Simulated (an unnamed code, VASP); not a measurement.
# Ca3SnO: VASP beside the unnamed code, part 2 of 2

Aim: how closely do two programs agree when they are given the same cell, functional and k mesh? The cell is taken from a series of runs on this material, whose earlier steps may have relaxed, scaled, displaced or heated it; both programs get it as it stands.

VASP 6.6.1 and the unnamed code.

So far: The starting structure; VASP: relaxation of cell and atoms, PBEsol.

## 3. The unnamed code: relaxation of cell and atoms, PBEsol

Level of this step: the unnamed code beside VASP: Kohn-Sham DFT, plane waves, PBEsol (unnamed code).

The unnamed code runs on its PAW soft_1 files.

The same cell, functional, mesh and smearing now go to the unnamed code, which takes its cutoff from its data sets.

Contents of input.yaml:

```yaml
crystal:
  lattice:
    - [4.7741407006, 0.0, 0.0]
    - [0.0, 4.7741407006, 0.0]
    - [0.0, 0.0, 4.7741407006]
  atoms:
    - { symbol: Ca, position: [0.0, 0.5, 0.5] }
    - { symbol: Ca, position: [0.5, 0.0, 0.5] }
    - { symbol: Ca, position: [0.5, 0.5, 0.0] }
    - { symbol: Sn, position: [0.0, 0.0, 0.0] }
    - { symbol: O, position: [0.5, 0.5, 0.5] }
kpoints:
  mp_grid: { grid: [8, 8, 8] }
hamiltonian:
  xc: pbesol
  pseudopotentials: { kind: paw, paw: { folder: soft_1 }, xc_functional: pbe }
scf:
  occupations: { method: methfessel_paxton, width: 0.2 }
output:
  forces: true
  stress: true
  eigenvalues: true
  write_density: true
  write_potential: true
  elf: true
  volumetric_format: npy
relax:
  adjacent_minimum: "off"
  f_tol: 0.001
  max_steps: 60
  cell: { stress_tol: 0.01 }
```

Launch:

```bash
> dft run input.yaml --threads 4 --pin off --max-ram 10240MiB --backend cpu --events-out ev --progress --plain --runs-dir out
```

Numbers of over 12 decimals in the logs are rounded to 6 here.

The log of the run:

```text
Engine: dft, aarch64-unknown-linux-gnu
Pseudopotentials: kind: paw
Pseudopotential: Ca, paw, valence charge 10, recommended cutoff 420 eV (normal), soft_1/Ca.paw
Pseudopotential: Sn, paw, valence charge 14, recommended cutoff 420 eV (normal), soft_1/Sn.paw
Pseudopotential: O, paw, valence charge 6, recommended cutoff 420 eV (normal), soft_1/O.paw
Functional definition: PBEsol
  exchange = pbesol_x
  correlation = pbesol_c
Crystal: 5 atoms, lattice volume = 108.814 Å³
Basis set: ecut = 420 eV, 2103 PW (Γ), exchange–correlation on 64×64×64 points (8 copies of the dense FFT grid, shifted against one another)
Bands: 30, of which v1, the nominal top of the filled ones, is band 25 counted from 1 (24 counted from 0)
Symmetry: 48 space group operations
Space group: Pm-3m (ITA 221), of the structure as read, at distance tolerance 4.8e-5 Å
k-points: 35 of 512
Non-local potential: Ca, projectors of the file, l = 0: 3, l = 1: 2, l = 2: 2
Non-local potential: Sn, projectors of the file, l = 0: 2, l = 1: 2, l = 2: 2, l = 3: 1
Non-local potential: O, projectors of the file, l = 0: 2, l = 1: 2, l = 2: 1
PAW form: soft (Blöchl's): semilocal exchange-correlation on the pseudo side does not see the compensation charge
PAW frozen core: Ca, regenerated for the run's functional, and the local potential with it (the file was generated under x = pbe(κ = 0.804, μ = 0.219515), c = pbe(β = 0.066725))
PAW frozen core: Sn, regenerated for the run's functional, and the local potential with it (the file was generated under x = pbe(κ = 0.804, μ = 0.219515), c = pbe(β = 0.066725))
PAW frozen core: O, regenerated for the run's functional, and the local potential with it (the file was generated under x = pbe(κ = 0.804, μ = 0.219515), c = pbe(β = 0.066725))
PAW one-centre angular grid: Ca, 110 points (default); XC on 64 Gauss nodes
PAW one-centre angular grid: Sn, 590 points (default); XC on 64 Gauss nodes
PAW one-centre angular grid: O, 110 points (default); XC on 64 Gauss nodes
Initial density: superposition of atomic densities (chi_scale 0.1, normalization cell, long waves kept (reshape's long-wave potential 0.00 eV rms))
Initial wavefunctions: pseudopotential atomic-orbital guess
Functional: x = pbesol(κ = 0.804, μ = 0.123457), c = pbesol(β = 0.046)
SCF iter   1: F=—  HF=-11900.932399 eV  |F-HF|=—  |Δ(HF+E_count)|=         —  Δρ=1.18e-1  dr2=1.67e1  ethr=3.10e-3  ⟨swp⟩=8.6  Hψ=5146  notcnv=0
preconditioner: auto → Resta (q_TF=auto, 2.397 Å⁻¹)  ε∞=2.9  [insulator: Δε(μ)=0.215 eV  Ē_g=16.912 eV  σ=0.200 eV  W_gap=0.60  n_scr=26 (ndim 8)  ℏωp=23.6 eV  f_vac=0.000  D(μ)=0.38/eV (n_scr^D=0)  ε∞_Penn≈2.9]
SCF iter   2: F=—  HF=-11898.843759 eV  |F-HF|=—  |Δ(HF+E_count)|=    2.09e0  S|Δr|=    0.00e0  Δρ=7.65e-2  dr2=5.00e0  ethr=3.10e-3  ⟨swp⟩=4.2  Hψ=2788  notcnv=0  defer=20
preconditioner: auto → Kerker (q_TF=auto, 2.397 Å⁻¹)  [metal: Δε(μ)=0.118 eV  Ē_g=17.776 eV  σ=0.200 eV  W_gap=0.47  n_scr=26 (ndim 8)  ℏωp=23.6 eV  f_vac=0.000  D(μ)=0.16/eV (n_scr^D=0)]
SCF iter   3: F=—  HF=-11897.830873 eV  |F-HF|=—  |Δ(HF+E_count)|=    1.01e0  S|Δr|=    0.00e0  Δρ=1.72e-2  dr2=2.85e-1  ethr=3.10e-3  ⟨swp⟩=2.5  Hψ=1805  notcnv=0  defer=22
SCF iter   4: F=—  HF=-11897.850677 eV  |F-HF|=—  |Δ(HF+E_count)|=   1.98e-2  S|Δr|=    0.00e0  Δρ=8.06e-3  dr2=9.31e-2  ethr=5.70e-4  ⟨swp⟩=2.1  Hψ=1749  notcnv=0  defer=20
SCF iter   5: F=—  HF=-11897.837288 eV  |F-HF|=—  |Δ(HF+E_count)|=   1.34e-2  S|Δr|=    0.00e0  Δρ=1.66e-3  dr2=8.72e-3  ethr=1.86e-4  ⟨swp⟩=2.0  Hψ=1135  notcnv=0  defer=22
SCF iter   6: F=—  HF=-11897.835389 eV  |F-HF|=—  |Δ(HF+E_count)|=   1.90e-3  S|Δr|=    0.00e0  Δρ=7.14e-4  dr2=1.56e-3  ethr=1.74e-5  ⟨swp⟩=2.1  Hψ=1452  notcnv=0  defer=22
SCF iter   7: F=—  HF=-11897.834954 eV  |F-HF|=—  |Δ(HF+E_count)|=   4.35e-4  S|Δr|=    0.00e0  Δρ=2.43e-4  dr2=1.56e-4  ethr=3.13e-6  ⟨swp⟩=2.1  Hψ=1367  notcnv=0  defer=22
SCF iter   8: F=—  HF=-11897.834924 eV  |F-HF|=—  |Δ(HF+E_count)|=   3.03e-5  S|Δr|=    0.00e0  Δρ=1.65e-4  dr2=5.95e-5  ethr=3.12e-7  ⟨swp⟩=2.0  Hψ=1250  notcnv=0  defer=22
SCF iter   9: F=—  HF=-11897.834766 eV  |F-HF|=—  |Δ(HF+E_count)|=   1.57e-4  S|Δr|=    0.00e0  Δρ=4.58e-5  dr2=3.40e-6  ethr=1.19e-7  ⟨swp⟩=2.0  Hψ=1177  notcnv=0  defer=22
SCF iter  10: F=-11897.834766 eV  HF=-11897.834766 eV  |F-HF|=1.37e-9  |Δ(HF+E_count)|=   6.81e-7  S|Δr|=    0.00e0  Δρ=3.72e-6  dr2=8.86e-9  ethr=2.00e-10  ⟨swp⟩=13.1  Hψ=8479  notcnv=0
SCF 1 converged in 10 iterations: F = -11897.834766 eV  dr2 = 8.86e-9
  greatest PAW one-centre occupation: 0.995 electrons in one spin orbital (limit 2), on the Ca atom at site 0 (counted from 0), in its partial waves of l = 0
relax step   1: F+E_penalty+E_count = -11897.83476567 eV  Δ(F+E_penalty+E_count) = +0.000e0 eV  max|allowed force component| = 2.188e-29 eV/Å  Δτ_max = 0.0000 Å  P = -0.001 GPa  Ω = 108.814 Å³  (10 SCF iters, dr2 threshold 1.00e-7 eV, accepted)
Initial density: handed on by an earlier stage of this run
Initial wavefunctions: pseudopotential atomic-orbital guess (no wavefunctions were taken with the density)
iter 1 solved again at ethr=5.22e-7 eV; its pass at ethr=3.10e-3 eV (dr2=2.61e-4 eV) is discarded
SCF iter   1: F=—  HF=-11897.834911 eV  |F-HF|=—  |Δ(HF+E_count)|=         —  Δρ=1.25e-5  dr2=7.68e-8  ethr=5.22e-7  ⟨swp⟩=3.3  Hψ=7771  notcnv=0
eigensolver tolerance schedule: the retry pair's looser diagonalisation over-reported the residual by 3395.55 of it (diagonalisation noise at 1.33 of the residual, at the tolerance the schedule requests for it); recorded, not acted on — ethr = c·dr2/N_el stays at c = 1.0e-1
preconditioner: auto → Kerker (q_TF=auto, 2.397 Å⁻¹)  [metal: Δε(μ)=0.118 eV  Ē_g=17.561 eV  σ=0.200 eV  W_gap=0.48  n_scr=26 (ndim 8)  ℏωp=23.6 eV  f_vac=0.000  D(μ)=0.16/eV (n_scr^D=0)]
SCF iter   2: F=—  HF=-11897.834766 eV  |F-HF|=—  |Δ(HF+E_count)|=   1.45e-4  S|Δr|=    0.00e0  Δρ=8.62e-6  dr2=6.14e-8  ethr=1.54e-10  ⟨swp⟩=3.1  Hψ=2513  notcnv=0
SCF iter   3: F=—  HF=-11897.834766 eV  |F-HF|=—  |Δ(HF+E_count)|=   7.51e-9  S|Δr|=    0.00e0  Δρ=3.81e-6  dr2=1.13e-8  ethr=1.23e-10  ⟨swp⟩=2.0  Hψ=1225  notcnv=0
SCF iter   4: F=—  HF=-11897.834766 eV  |F-HF|=—  |Δ(HF+E_count)|=   1.27e-9  S|Δr|=    0.00e0  Δρ=1.13e-6  dr2=9.65e-10  ethr=2.26e-11  ⟨swp⟩=2.0  Hψ=1275  notcnv=0
SCF iter   5: F=—  HF=-11897.834766 eV  |F-HF|=—  |Δ(HF+E_count)|=  1.93e-10  S|Δr|=    0.00e0  Δρ=8.92e-7  dr2=4.64e-10  ethr=1.93e-12  ⟨swp⟩=1.1  Hψ=1116  notcnv=0
SCF iter   6: F=—  HF=-11897.834766 eV  |F-HF|=—  |Δ(HF+E_count)|=  5.82e-11  S|Δr|=    0.00e0  Δρ=6.01e-7  dr2=1.95e-10  ethr=1.00e-12  ⟨swp⟩=1.4  Hψ=1070  notcnv=0
SCF iter   7: F=—  HF=-11897.834766 eV  |F-HF|=—  |Δ(HF+E_count)|=  7.28e-11  S|Δr|=    0.00e0  Δρ=2.47e-7  dr2=3.32e-11  ethr=1.00e-12  ⟨swp⟩=1.9  Hψ=1105  notcnv=0
SCF iter   8: F=—  HF=-11897.834766 eV  |F-HF|=—  |Δ(HF+E_count)|=  1.64e-11  S|Δr|=    0.00e0  Δρ=8.88e-8  dr2=4.28e-12  ethr=1.00e-12  ⟨swp⟩=1.0  Hψ=1050  notcnv=0
SCF iter   9: F=-11897.834766 eV  HF=-11897.834766 eV  |F-HF|=0.00e0  |Δ(HF+E_count)|=  1.82e-12  S|Δr|=    0.00e0  Δρ=1.49e-8  dr2=1.01e-13  ethr=1.00e-12  ⟨swp⟩=5.0  Hψ=3917  notcnv=0
SCF 2 converged in 9 iterations: F = -11897.834766 eV  dr2 = 1.01e-13
relax step   2: F+E_penalty+E_count = -11897.83476567 eV  Δ(F+E_penalty+E_count) = -1.710e-9 eV  max|allowed force component| = 3.213e-29 eV/Å  Δτ_max = 0.0000 Å  P = -0.001 GPa  Ω = 108.814 Å³  stress off target by 1.09e-3 GPa  SCF on the basis re-selected at this cell (its energy is not comparable with the rows above)  (9 SCF iters)
basis re-selected at this cell: Δ(F+E_penalty+E_count) = -1.710e-9 eV, ΔP = +0.000 GPa vs the last step (what re-selecting the basis moved, of the pressure what is left beyond the Pulay correction that the steps carried, after the strain that the cell walked since its last selection, with what the two solves' SCF thresholds leave and, on support functions, any second-order correction that the steps lacked; it is no m [...]
SCF converged after 9 iterations
Stability not checked: this state was not tested for a lower state beside it, because cold or Methfessel-Paxton smearing, or corrected tetrahedra, fill the levels in a way that the test cannot read (fill_not_monotonic; see scf.lower_state_search)
Free energy (F): -11897.834766 eV
Harris-Foulkes:  -11897.834766 eV  (|F-HF|=0.00e0)
Internal energy: -11897.835236 eV  (E = F + TS)
E sigma→0 (E₀):  -11897.834883 eV
Entropy (-TS):   0.000470 eV (0.094 meV/atom)
Fermi energy:    9.638625 eV
--- Per-component energies (eV) ---
  E_band       = -455.828170
  E_kinetic    = 1104.162328
  E_local      = -3434.043471  (includes V_loc(G=0)·N_el)
  E_nonlocal   = 472.568321
  E_hartree    = 1317.880096
  E_xc         = -578.298939
  E_vxc        = -649.415132  (∫ρ·V_xc dr)
  E_paw        = -6984.118926  (= ΣΔE_a)
  E_vpaw       = -584.861449  (= ΣTr[D̂ρ^β])
  E_aug_tail   = 0.001043  (compensation charges beyond the density's cutoff)
  E_ewald      = -3796.662198
  E_core_change = 0.676511  (= ΣΔE_core)
  E_smearing   = 0.000470  (= −TS)
  E_closure    = -0.000000  (closes the sum)
  Σ components = -11897.834766   (vs F -11897.834766, Δ=0.00e0)
--- Forces (eV/Å), atoms counted from 1 ---
  atom   1  Ca     0.00000000    -0.00000000    -0.00000000
  atom   2  Ca     0.00000000    -0.00000000    -0.00000000
  atom   3  Ca     0.00000000     0.00000000     0.00000000
  atom   4  Sn     0.00000000     0.00000000    -0.00000000
  atom   5  O      0.00000000     0.00000000     0.00000000
  max |Σ_I F_I| component: 1.61e-28 eV/Å
--- Stress (GPa, compression-positive) ---
       -0.001092       0.000000       0.000000
        0.000000      -0.001092       0.000000
        0.000000       0.000000      -0.001092
  P = ⅓ Tr σ = -0.0011 GPa (-0.011 kbar)
--- Band table (eV; the first three rows and the last of 35) ---
  k-point 0: bands = [... 21 lower, 5.5094, 9.5863, 9.5863, 9.7736, 9.7736, 9.7736, 10.3855, 10.3855, ... 1 higher]
  k-point 1: bands = [... 21 lower, 5.4922, 8.6274, 9.4665, 9.4665, 9.7046, 10.3523, 10.4376, 10.8056, ... 1 higher]
  k-point 2: bands = [... 21 lower, 5.4515, 7.5425, 9.0989, 9.0989, 10.0342, 10.5805, 10.8698, 11.5011, ... 1 higher]
  k-point 34: bands = [... 21 lower, 4.2419, 8.0533, 8.0533, 8.0533, 10.6745, 10.6745, 10.6745, 12.3697, ... 1 higher]
--- Relaxed structure (1 steps of the walk, 1 accepted, 1 SCFs on fresh bases) ---
  F+E_penalty+E_count = -11897.83476567 eV   max|allowed force component| = 3.213e-29 eV/Å   (the final SCF, on the basis selected at the relaxed cell)
  cell:  # Å, volume = 108.8142 Å³
    - [4.7741407006, 0.0, 0.0]
    - [0.0, 4.7741407006, 0.0]
    - [0.0, 0.0, 4.7741407006]
  atoms:
    - { symbol: Ca, position: [0.0, 0.5, 0.5] }
    - { symbol: Ca, position: [0.5, 0.0, 0.5] }
    - { symbol: Ca, position: [0.5, 0.5, 0.0] }
    - { symbol: Sn, position: [0.0, 0.0, 0.0] }
    - { symbol: O, position: [0.5, 0.5, 0.5] }
```

Wall time 4.8 s (4 threads of Arm Neoverse V1, shared host); peak memory 0.46 GiB.

## 4. Comparison

Known differences besides the potentials themselves: the cutoff is 420 eV in the unnamed code and 600 eV in VASP; the unnamed code makes its cores anew for this functional, VASP keeps those of its PBE data sets; the unnamed code adds a Pulay correction to the stress that steers its cell, VASP none. Total energies have different zeros and are not compared.

The two programs side by side:

```csv
quantity,unnamed code,VASP,difference
volume (Å³),108.81,109.21,-0.36 %
"edge a after relaxation, in the typed setting (Å)",4.774,4.780,-0.12 %
```

## 5. VASP: zone-centre phonons, PBEsol

Second derivatives magnify differences that forces hide, and they need a tight electronic threshold.

Contents of INCAR:

```
SYSTEM = Ca3SnO
PREC = Accurate
ENCUT = 600
EDIFF = 1E-08
NELM = 120
ISMEAR = 1
SIGMA = 0.2
LREAL = .FALSE.
ALGO = Normal
GGA = PS
NBANDS = 31
LORBIT = 11
LWAVE = .FALSE.
LCHARG = .FALSE.
ISIF = 2
IBRION = 8
LASPH = .TRUE.
GGA_COMPAT = .FALSE.
KPAR = 2
```

Contents of POSCAR:

```
Ca3SnO
1.0
    4.7741407006      0.0000000000      0.0000000000
    0.0000000000      4.7741407006      0.0000000000
    0.0000000000      0.0000000000      4.7741407006
Ca Sn O
3 1 1
Direct
    0.0000000000      0.5000000000      0.5000000000
    0.5000000000      0.0000000000      0.5000000000
    0.5000000000      0.5000000000      0.0000000000
    0.0000000000      0.0000000000      0.0000000000
    0.5000000000      0.5000000000      0.5000000000
```

Contents of KPOINTS:

```
Automatic mesh
0
Gamma
8 8 8
0 0 0
```

Potentials, in the order of the species: Ca_sv, Sn_d and O (PBE family, release 64).

Launch:

```bash
> mpirun -np 2 vasp_std
```

The log of the run:

```text
[banner, memory and clock lines left out]
running    2 mpi-ranks, on    1 nodes
[...]
[... a notice as in an earlier step ...]

 LDA part: xc-table for (Slater+PW92), standard interpolation
 POSCAR, INCAR and KPOINTS ok, starting setup
[...]
entering main loop
       N       E                     dE             d eps       ncg     rms          rms(c)
DAV:   1     0.616427835163E+03    0.61643E+03   -0.26596E+04  2184   0.204E+03
DAV:   2     0.479474958433E+02   -0.56848E+03   -0.55488E+03  2184   0.583E+02
DAV:   3    -0.217123967403E+02   -0.69660E+02   -0.68606E+02  3321   0.172E+02
DAV:   4    -0.261207447127E+02   -0.44083E+01   -0.43813E+01  3088   0.402E+01
[...]
DAV:  15    -0.243362101217E+02    0.19473E-06   -0.30946E-07  2641   0.268E-03    0.109E-03
DAV:  16    -0.243362100309E+02    0.90800E-07   -0.11522E-07  2073   0.142E-03    0.757E-05
DAV:  17    -0.243362100310E+02   -0.10641E-09   -0.55034E-09  1724   0.514E-04
   1 F= -.24336210E+02 E0= -.24336367E+02  d E =0.472103E-03
[...]
RMM:  16    -0.225410347797E+00    0.65103E-06    0.74339E-09 10070   0.314E-04    0.105E-05
RMM:  17    -0.225410049278E+00    0.29852E-06    0.24037E-08 10772   0.257E-04    0.987E-06
RMM:  18    -0.225410047684E+00    0.15948E-08   -0.39133E-08 11354   0.223E-04    0.978E-06
 first order change of Fermi-energy   0.20185E-04
 force on displaced ion       4 direction 1 :  -3.422  -0.000   0.000
 Linear response progress:
  Degree of freedom:   4/  4
       N       E                     dE             d eps       ncg     rms          rms(c)
RMM:   1    -0.375540195437E+00   -0.37554E+00    0.26452E-01  8671   0.189E+00
RMM:   2    -0.367255450946E+00    0.82847E-02   -0.21070E-02  8300   0.377E-01    0.105E-01
RMM:   3    -0.368623166652E+00   -0.13677E-02   -0.35324E-03  8146   0.155E-01    0.599E-02
RMM:   4    -0.369940395013E+00   -0.13172E-02   -0.87393E-04  8611   0.944E-02    0.198E-02
[...]
RMM:  20    -0.370147135243E+00    0.15169E-07   -0.46226E-08  9291   0.111E-04    0.232E-06
RMM:  21    -0.370147141512E+00   -0.62696E-08    0.15607E-07  8489   0.108E-04    0.209E-06
RMM:  22    -0.370147145352E+00   -0.38392E-08   -0.38429E-08  8353   0.106E-04    0.170E-06
 first order change of Fermi-energy  -0.15849E-03
 force on displaced ion       5 direction 1 :  -4.834   0.000  -0.000
 Linear response finished
```

Parts of OUTCAR (step 5):

```text
  Total        0.1492043      0.1492043      0.1492043     -0.0000000     -0.0000000      0.0000000
  in kB        2.1968795      2.1968795      2.1968795     -0.0000000     -0.0000000      0.0000000
[...]
POSITION                                       TOTAL-FORCE (eV/Angst)
 -----------------------------------------------------------------------------------
      0.00000      2.38707      2.38707         0.000000      0.000000      0.000000
      2.38707      0.00000      2.38707         0.000000      0.000000      0.000000
      2.38707      2.38707      0.00000         0.000000      0.000000      0.000000
      0.00000      0.00000      0.00000         0.000000      0.000000      0.000000
      2.38707      2.38707      2.38707         0.000000      0.000000      0.000000
 -----------------------------------------------------------------------------------
    total drift:                               -0.000000      0.000000     -0.000000

[... 1 part as in an earlier step ...]
```

## 6. The unnamed code: zone-centre phonons, PBEsol

The same cell, functional, mesh and smearing now go to the unnamed code, which takes its cutoff from its data sets.

The cell is taken from a series of runs on this material, whose earlier steps may have relaxed, scaled, displaced or heated it; both programs get it as it stands.

input.yaml: that of step 3 with these lines changed.

```diff
@@ -19,13 +19,4 @@
 output:
-  forces: true
-  stress: true
   eigenvalues: true
-  write_density: true
-  write_potential: true
-  elf: true
-  volumetric_format: npy
-relax:
-  adjacent_minimum: "off"
-  f_tol: 0.001
-  max_steps: 60
-  cell: { stress_tol: 0.01 }
+phonons:
+  method: dfpt
```

Launch:

```bash
> dft run input.yaml --threads 4 --pin off --max-ram 10240MiB --backend cpu --events-out ev --progress --plain --runs-dir out
```

The log of the run:

```text
zone centre: on kpoints.mp_grid the ground state, and the responses unless they are solved on pairs of k-points, stand on 125 of the mesh's 512 k-points, reduced under 8 symmetry operations, with k and −k counted as one. Each operation leaves every solved displacement unchanged or reverses it
[...]
Crystal: 5 atoms, lattice volume = 108.814 Å³
[...]
k mesh reduced under 8 symmetry operations, with k and −k counted as one. Each operation leaves every solved displacement unchanged or reverses it
  ASR residual: 4.989e-4 → 0.000e0 eV/Å²; symmetrization residual: 4.738e-6 eV/Å²
  ASR residual per site (eV/Å²): 4.99e-4 4.99e-4 4.99e-4 1.67e-5 4.71e-4
  Γ frequencies (cm⁻¹): 0.00 0.00 0.00 118.77 118.77 118.77 153.10 153.10 153.10 249.62 249.62 249.62 293.74 293.74 293.74
  non-analytic LO–TO correction: not included (Born effective charges unavailable; polar crystals: no LO–TO splitting at Γ)
[key lines of the parts left out:]
SCF converged after 13 iterations
Free energy (F): -11897.834766 eV
Fermi energy:    9.638625 eV
```

The job ended after 54 s (4 threads of Arm Neoverse V1, shared host; peak memory 1.6 GiB).

## 7. Comparison

Both answers:

```csv
quantity,unnamed code,VASP,difference
optical mode 1 to 3 (cm⁻¹),118.8,119.2,-0.34 %
optical mode 4 to 6 (cm⁻¹),153.1,154.3,-0.79 %
optical mode 7 to 9 (cm⁻¹),249.6,251.5,-0.74 %
optical mode 10 to 12 (cm⁻¹),293.7,300.5,-2.24 %
```

Modes are paired by rising frequency, not by their patterns, so a pair may set unlike modes beside each other; they are those without the splitting of longitudinal modes.

## 8. Outcome

- difference in volume (relaxation of cell and atoms, PBEsol): -0.36 %
- r.m.s. difference of the optical zone-centre modes, each program's sorted by frequency (zone-centre phonons, PBEsol): 3.5 cm⁻¹
- difference in optical mode 10 to 12 (zone-centre phonons, PBEsol): -2.2 %

The difference in volume is -0.36 % (relaxation of cell and atoms, PBEsol), within the 1.2 % picked in this series as the mark of a large difference, as far as the stopping tolerances let one tell. Among the rows given in per cent, the largest difference of the zone-centre phonons, PBEsol pair is in optical mode 10 to 12, -2.2 %. Such differences can come from data sets, numerical settings and the points named under the comparisons, not from the functional's error against experiment.

[Lines on the potential files, build, host, timing and source positions are cut from VASP's logs without a mark.]

[Logs are printed without paths, hosts, clocks, repeated set-up lines and the standing remarks that a program may print on its own settings, such as how far it seeks lower states.]

[Hosts, paths, dates, database ids (printed as entryN), source tags and the programs' standing remarks are cut or masked in the printed files.]

[VASP runs that did not converge can be left out without a line of their own.]
